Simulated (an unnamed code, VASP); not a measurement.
## In2HgTe4 in two plane-wave programs

One calculation is typed for both programs; each brings its own data sets and cutoff. How far apart do they land? The structure shown is frame 200 of VASP's trajectory.

Method: plane waves, with VASP 6.6.1 beside it; single point at PBEsol, in the unnamed code.

### Step 1. Set-up

The cell holds 28 atoms: 4 Hg, 16 Te and 8 In. Cell: a = 12.374 Å, b = 8.836 Å, c = 15.205 Å, α = 90.0°, β = 144.5°, γ = 90.0°. It derives from In2HgTe4.

### Step 2. VASP: dynamics, PBEsol

This run makes the geometry at which the two programs are then compared.

Lines of VASP's logs that name or quote its potential files are left out.

The input, INCAR:

```
SYSTEM = In2HgTe4
PREC = Normal
ENCUT = 220
EDIFF = 1E-04
NELM = 120
ISMEAR = -1
SIGMA = 0.0776
LREAL = Auto
ALGO = VeryFast
GGA = PS
LWAVE = .FALSE.
LCHARG = .FALSE.
NCORE = 4
IBRION = 0
NSW = 200
POTIM = 2
TEBEG = 900
TEEND = 900
ISYM = 0
ISIF = 2
NELMIN = 4
MAXMIX = 40
NBLOCK = 1
RANDOM_SEED = 733646 0 0
NWRITE = 1
MDALGO = 1
ANDERSEN_PROB = 0.1
```

The input, POSCAR:

```
In2HgTe4
1.0
    0.0000000000      0.0000000000     12.3741628198
    6.2481421410     -6.2481421222      0.0000000000
    6.2481421222      6.2481421410    -12.3741628198
Hg Te In
4 16 8
Direct
    0.0000000000      0.0000000000      0.0000000000
    0.0000000000      0.0000000000      0.5000000000
    0.5000000000      0.5000000000      0.0000000000
    0.5000000000      0.5000000000      0.5000000000
    0.3903249738      0.2490819420      0.0306520198
    0.3903249738      0.2490819421      0.5306520198
    0.8903249738      0.7490819420      0.0306520198
    0.8903249738      0.7490819420      0.5306520198
    0.8894089881      0.9693479802      0.2490819421
    0.8894089881      0.9693479802      0.7490819421
    0.3894089881      0.4693479802      0.2490819421
    0.3894089881      0.4693479802      0.7490819421
    0.3290209342      0.7509180580      0.4693479802
    0.3290209342      0.7509180579      0.9693479802
    0.8290209342      0.2509180579      0.4693479802
    0.8290209342      0.2509180579      0.9693479802
    0.3912451040      0.0306520198      0.2509180580
    0.3912451040      0.0306520198      0.7509180580
    0.8912451040      0.5306520198      0.2509180580
    0.8912451040      0.5306520198      0.7509180580
    0.5000000000      0.0000000000      0.0000000000
    0.5000000000      0.0000000000      0.5000000000
    0.0000000000      0.5000000000      0.0000000000
    0.0000000000      0.5000000000      0.5000000000
    0.5000000000      0.7500000000      0.2500000000
    0.5000000000      0.7500000000      0.7500000000
    0.0000000000      0.2500000000      0.2500000000
    0.0000000000      0.2500000000      0.7500000000
```

The input, KPOINTS:

```
Automatic mesh
0
Gamma
1 1 1
0 0 0
```

PAW data sets: Hg, Te and In (PBE family, release 64).

Started as:

```sh
> mpirun -np 4 vasp_gam
```

Numbers of over 12 decimals in the logs are rounded to 6 here.

What it wrote:

```text
[banner, memory and clock lines left out]
running    4 mpi-ranks, on    1 nodes
 distrk:  each k-point on    4 cores,    1 groups
 distr:  one band on    4 cores,    1 groups

 POSCAR found type information on POSCAR HgTeIn
 POSCAR found :  3 types and      28 ions
|                                                                             |
|               ----> ADVICE to this user running VASP <----                  |
|                                                                             |
|     You enforced a specific xc type in the INCAR file but a different       |
|     [... a line on the potential file left out ...]
|     I HOPE YOU KNOW WHAT YOU ARE DOING!                                     |
|                                                                             |

 LDA part: xc-table for (Slater+PW92), standard interpolation
 POSCAR, INCAR and KPOINTS ok, starting setup
 FFT: planning ... GRIDC
 FFT: planning ... GRID_SOFT
 FFT: planning ... GRID
 WAVECAR not read
 prediction of wavefunctions initialized - no I/O
 entering main loop
       N       E                     dE             d eps       ncg     rms          rms(c)
RMM:   1     0.149455553342E+04    0.14946E+04   -0.33858E+04   100   0.634E+02
RMM:   2     0.383220703358E+03   -0.11113E+04   -0.11264E+04   100   0.193E+02
RMM:   3     0.915613832312E+02   -0.29166E+03   -0.36282E+03   100   0.105E+02
RMM:   4    -0.812391143842E+01   -0.99685E+02   -0.10768E+03   100   0.636E+01
RMM:   5    -0.491286429297E+02   -0.41005E+02   -0.35825E+02   100   0.334E+01
RMM:   6    -0.679395663650E+02   -0.18811E+02   -0.14756E+02   100   0.218E+01
RMM:   7    -0.765820185524E+02   -0.86425E+01   -0.72655E+01   100   0.130E+01
RMM:   8    -0.805567437414E+02   -0.39747E+01   -0.34366E+01   100   0.928E+00
RMM:   9    -0.833721398715E+02   -0.28154E+01   -0.27202E+01   232   0.559E+00
RMM:  10    -0.836134919707E+02   -0.24135E+00   -0.27303E+00   230   0.197E+00
RMM:  11    -0.836498750224E+02   -0.36383E-01   -0.24758E-01   238   0.732E-01
RMM:  12    -0.836547358054E+02   -0.48608E-02   -0.45876E-02   229   0.315E-01    0.234E+01
RMM:  13    -0.806542142912E+02    0.30005E+01   -0.89105E+00   354   0.602E+00    0.161E+01
RMM:  14    -0.802608157937E+02    0.39340E+00   -0.13791E+00   297   0.182E+00    0.479E+00
RMM:  15    -0.802278415800E+02    0.32974E-01   -0.84395E-02   206   0.745E-01    0.852E-01
RMM:  16    -0.802278919766E+02   -0.50397E-04   -0.51883E-02   205   0.401E-01    0.291E-01
RMM:  17    -0.802290523627E+02   -0.11604E-02   -0.55038E-03   206   0.172E-01    0.160E-01
RMM:  18    -0.802291111013E+02   -0.58739E-04   -0.96907E-04   186   0.727E-02
      1 T=   902. E= -.77082227E+02 F= -.80229111E+02 E0= -.80171104E+02  EK= 0.31469E+01 SP= 0.00E+00 SK= 0.00E+00
[... from here on, the cycles between the ionic steps are left out ...]
      2 T=   755. E= -.77600188E+02 F= -.80236079E+02 E0= -.80178617E+02  EK= 0.26359E+01 SP= 0.00E+00 SK= 0.00E+00
      3 T=   744. E= -.77630807E+02 F= -.80228033E+02 E0= -.80170577E+02  EK= 0.25972E+01 SP= 0.00E+00 SK= 0.00E+00
      4 T=   730. E= -.77665847E+02 F= -.80214422E+02 E0= -.80157711E+02  EK= 0.25486E+01 SP= 0.00E+00 SK= 0.00E+00
    185 T=   908. E= -.75030514E+02 F= -.78199316E+02 E0= -.78084429E+02  EK= 0.31688E+01 SP= 0.00E+00 SK= 0.00E+00
    186 T=   913. E= -.75000814E+02 F= -.78187653E+02 E0= -.78071906E+02  EK= 0.31868E+01 SP= 0.00E+00 SK= 0.00E+00
    187 T=   966. E= -.74812156E+02 F= -.78184950E+02 E0= -.78068562E+02  EK= 0.33728E+01 SP= 0.00E+00 SK= 0.00E+00
    188 T=  1079. E= -.74421675E+02 F= -.78188192E+02 E0= -.78070721E+02  EK= 0.37665E+01 SP= 0.00E+00 SK= 0.00E+00
    189 T=   918. E= -.74977670E+02 F= -.78181308E+02 E0= -.78062907E+02  EK= 0.32036E+01 SP= 0.00E+00 SK= 0.00E+00
    190 T=   957. E= -.74847815E+02 F= -.78188751E+02 E0= -.78069269E+02  EK= 0.33409E+01 SP= 0.00E+00 SK= 0.00E+00
    191 T=   940. E= -.74915919E+02 F= -.78196435E+02 E0= -.78076117E+02  EK= 0.32805E+01 SP= 0.00E+00 SK= 0.00E+00
    192 T=  1021. E= -.74643523E+02 F= -.78205532E+02 E0= -.78084401E+02  EK= 0.35620E+01 SP= 0.00E+00 SK= 0.00E+00
    193 T=   979. E= -.74789673E+02 F= -.78207708E+02 E0= -.78085781E+02  EK= 0.34180E+01 SP= 0.00E+00 SK= 0.00E+00
    194 T=   926. E= -.74969897E+02 F= -.78200786E+02 E0= -.78078068E+02  EK= 0.32309E+01 SP= 0.00E+00 SK= 0.00E+00
    195 T=   855. E= -.75199632E+02 F= -.78182766E+02 E0= -.78059602E+02  EK= 0.29831E+01 SP= 0.00E+00 SK= 0.00E+00
    196 T=   891. E= -.75084546E+02 F= -.78195017E+02 E0= -.78072253E+02  EK= 0.31105E+01 SP= 0.00E+00 SK= 0.00E+00
    197 T=   900. E= -.75018031E+02 F= -.78158627E+02 E0= -.78036095E+02  EK= 0.31406E+01 SP= 0.00E+00 SK= 0.00E+00
    198 T=   895. E= -.74981482E+02 F= -.78105742E+02 E0= -.77983746E+02  EK= 0.31243E+01 SP= 0.00E+00 SK= 0.00E+00
    199 T=   837. E= -.75141269E+02 F= -.78062918E+02 E0= -.77941349E+02  EK= 0.29216E+01 SP= 0.00E+00 SK= 0.00E+00
 bond charge predicted
 prediction of wavefunctions
       N       E                     dE             d eps       ncg     rms          rms(c)
RMM:   1    -0.780517228910E+02    0.11189E-01   -0.32524E-01   200   0.131E+00    0.387E-01
RMM:   2    -0.780537306430E+02   -0.20078E-02   -0.25146E-02   203   0.381E-01    0.265E-01
RMM:   3    -0.780541454588E+02   -0.41482E-03   -0.53529E-03   215   0.147E-01    0.184E-01
RMM:   4    -0.780541484346E+02   -0.29758E-05   -0.83647E-04   177   0.654E-02
    200 T=   996. E= -.74578784E+02 F= -.78054148E+02 E0= -.77932679E+02  EK= 0.34754E+01 SP= 0.00E+00 SK= 0.00E+00
 bond charge predicted
 prediction of wavefunctions
 wavefunctions rotated
```

From OUTCAR (step 2):

```text
ion  position               nearest neighbor table
   1  0.000  0.000  0.000-  16 2.83  10 2.83  17 2.83   7 2.83
   2  0.000  0.000  0.500-  15 2.83   9 2.83  18 2.83   8 2.83
   3  0.500  0.500  0.000-  14 2.83  12 2.83  19 2.83   5 2.83
   4  0.500  0.500  0.500-   6 2.83  11 2.83  13 2.83  20 2.83
   5  0.390  0.249  0.031-  21 2.82  28 2.83   3 2.83
   6  0.390  0.249  0.531-  22 2.82  27 2.83   4 2.83
   7  0.890  0.749  0.031-  23 2.82  26 2.83   1 2.83
   8  0.890  0.749  0.531-  24 2.82  25 2.83   2 2.83
   9  0.889  0.969  0.249-  21 2.82  27 2.83   2 2.83
  10  0.889  0.969  0.749-  22 2.82  28 2.83   1 2.83
  11  0.389  0.469  0.249-  23 2.82  25 2.83   4 2.83
  12  0.389  0.469  0.749-  24 2.82  26 2.83   3 2.83
  13  0.329  0.751  0.469-  22 2.82  26 2.83   4 2.83
  14  0.329  0.751  0.969-  21 2.82  25 2.83   3 2.83
  15  0.829  0.251  0.469-  24 2.82  28 2.83   2 2.83
  16  0.829  0.251  0.969-  23 2.82  27 2.83   1 2.83
  17  0.391  0.031  0.251-  22 2.82  25 2.83   1 2.83
  18  0.391  0.031  0.751-  21 2.82  26 2.83   2 2.83
  19  0.891  0.531  0.251-  24 2.82  27 2.83   3 2.83
  20  0.891  0.531  0.751-  23 2.82  28 2.83   4 2.83
  21  0.500  0.000  0.000-  18 2.82   5 2.82  14 2.82   9 2.82
  22  0.500  0.000  0.500-  13 2.82  17 2.82   6 2.82  10 2.82
  23  0.000  0.500  0.000-  20 2.82   7 2.82  16 2.82  11 2.82
  24  0.000  0.500  0.500-  19 2.82   8 2.82  15 2.82  12 2.82
  25  0.500  0.750  0.250-  11 2.83  14 2.83   8 2.83  17 2.83
  26  0.500  0.750  0.750-  12 2.83   7 2.83  13 2.83  18 2.83
  27  0.000  0.250  0.250-   6 2.83   9 2.83  16 2.83  19 2.83
  28  0.000  0.250  0.750-  10 2.83  15 2.83   5 2.83  20 2.83

 Found      1 irreducible k-points:

   k-points           NKPTS =      1   k-points in BZ     NKDIM =      1   number of bands    NBANDS=    100

   dimension x,y,z NGX =    48 NGY =   32 NGZ =   56
   dimension x,y,z NGXF=    96 NGYF=   64 NGZF=  112

   ENCUT  =  220.0 eV  16.17 Ry    4.02 a.u.  14.97 10.69 18.39*2*pi/ulx,y,z

   NELECT =     168.0000    total number of electrons

 k-points in reciprocal lattice and weights: Automatic mesh
   0.00000000  0.00000000  0.00000000       1.000

 average (electrostatic) potential at core
       1 -39.3657       2 -39.5498       3 -39.6109       4 -39.5223       5 -90.1747
       6 -90.0715       7 -89.7764       8 -90.0406       9 -90.2489      10 -90.2332
      11 -90.1943      12 -90.0816      13 -90.0085      14 -89.8784      15 -90.2680
      16 -90.2215      17 -89.8176      18 -89.8141      19 -90.0723      20 -90.0522
      21 -38.7425      22 -38.7647      23 -38.7324      24 -38.6963      25 -38.6415
      26 -38.6122      27 -38.8836      28 -38.8690

 E-fermi :   3.8835

 k-point     1 :       0.0000    0.0000    0.0000
  band No.  band energies     occupation
    ...
     81       3.1769      1.99978
     82       3.3740      1.99719
     83       3.6329      1.92387
     84       3.8255      1.35737
     85       3.9353      0.67848
     86       4.2043      0.03157
     87       4.3247      0.00677
     88       4.3484      0.00499
     89       4.6348      0.00012
     90       4.7099      0.00005
    ...

  Total       22.5204384     21.3693732     -1.5003214      4.0951559     -1.2411096     -0.8018944
  in kB       37.3456309     35.4368202     -2.4879822      6.7909948     -2.0581314     -1.3297811
  external PRESSURE =      23.4314896 kB  Pullay stress =       0.0000000 kB

  energy-cutoff  :      220.00
  volume of cell :      966.16
      direct lattice vectors                 reciprocal lattice vectors
     0.000000000  0.000000000 12.374162820     0.080023788  0.080023788  0.080813548
     6.248142141 -6.248142122  0.000000000     0.080023788 -0.080023788  0.000000000
     6.248142122  6.248142141-12.374162820     0.080023788  0.080023788  0.000000000

 POSITION                                       TOTAL-FORCE (eV/Angst)
 -----------------------------------------------------------------------------------
     12.32033     -0.01555      0.15029         0.185537      0.425268     -0.830730
      3.14755      2.89136      6.01543         0.825954      0.811495     -0.682274
      3.17102     -2.92623      6.27324         0.308959     -0.380684      0.117389
      6.27828      0.03951     -0.02748         0.444951     -0.128453      0.680607
      1.72371     -1.46324      4.53272         0.471496     -0.801273     -1.868993
      4.77500      1.60756     -1.59818        -0.593599      0.340206     -0.603206
      4.61901     -4.46749     10.36545         0.032461     -0.101239      0.505595
      8.17839     -1.35663      4.31145         0.262868      0.294347      0.757385
      7.85885     -4.57268      7.71595        -0.930883     -0.651626      0.697401
     10.85993     -1.50574      1.91767         0.158308     -0.093213      0.559524
      4.39579     -1.23401      1.81391        -0.172221      0.601565     -0.416257
      7.67432      1.98659     -4.42125         0.230779     -0.689536      0.384755
      7.57562     -1.76249     -1.63698         0.963902     -0.162367     -0.167613
     10.79823      1.62724     -7.93722         0.199053     -0.505471      0.110153
      4.48936      1.00693      4.07229        -0.468274     -0.205793      0.367039
      7.56837      4.43274     -1.80997        -0.482285      0.412179      0.217643
      7.58692     -4.56014      1.80151         0.280643     -0.009540     -0.023025
      5.24477      4.10619     -4.49791        -1.045475      1.007158     -0.470826
      5.05175     -1.72527      7.86337         0.035413      0.775321      0.521547
      8.08385      1.40391      1.83193        -0.362330     -0.117172     -0.023231
      0.11421     -0.10594      5.99337        -1.689815      1.031094      1.590351
      3.22086      3.11491      0.17491        -0.880829     -0.126721     -0.318426
      9.11995      3.36797    -12.16744         0.554097     -0.656774     -0.602243
      6.32870      0.23302     -6.22847         0.174130     -0.433259     -0.032999
      6.12328     -2.69788      3.27043         0.048333     -0.693279     -0.030143
      9.43274     -0.13500     -3.24877        -0.242306     -0.759059      0.258402
      3.04827     -0.13438      9.30159         0.854943      0.029037     -0.241887
      6.18571      2.87831      3.30994         0.900051      0.797635     -0.505592
 -----------------------------------------------------------------------------------
    total drift:                                0.063862      0.009848     -0.049652

  FREE ENERGIE OF THE ION-ELECTRON SYSTEM (eV)
  ---------------------------------------------------
  free  energy   TOTEN  =       -78.0541484346 eV

  energy  without entropy=      -77.8112101825  energy(sigma->0) =      -77.93267931
```

The gap is under twice the smearing width, so the edge states are partly filled and the run can't tell a small gap from a semimetal. The data set In keeps the semicore shell frozen, which is cheaper and a little less accurate.

(Part 1 of 2 ends here.)

[Lines on the potential files, build, host, timing and source positions are cut from VASP's logs without a mark.]

[Logs are printed without paths, hosts, clocks, repeated set-up lines and the standing remarks that a program may print on its own settings, such as how far it seeks lower states.]

[Hosts, paths, dates, database ids (printed as entryN), source tags and the programs' standing remarks are cut or masked in the printed files.]
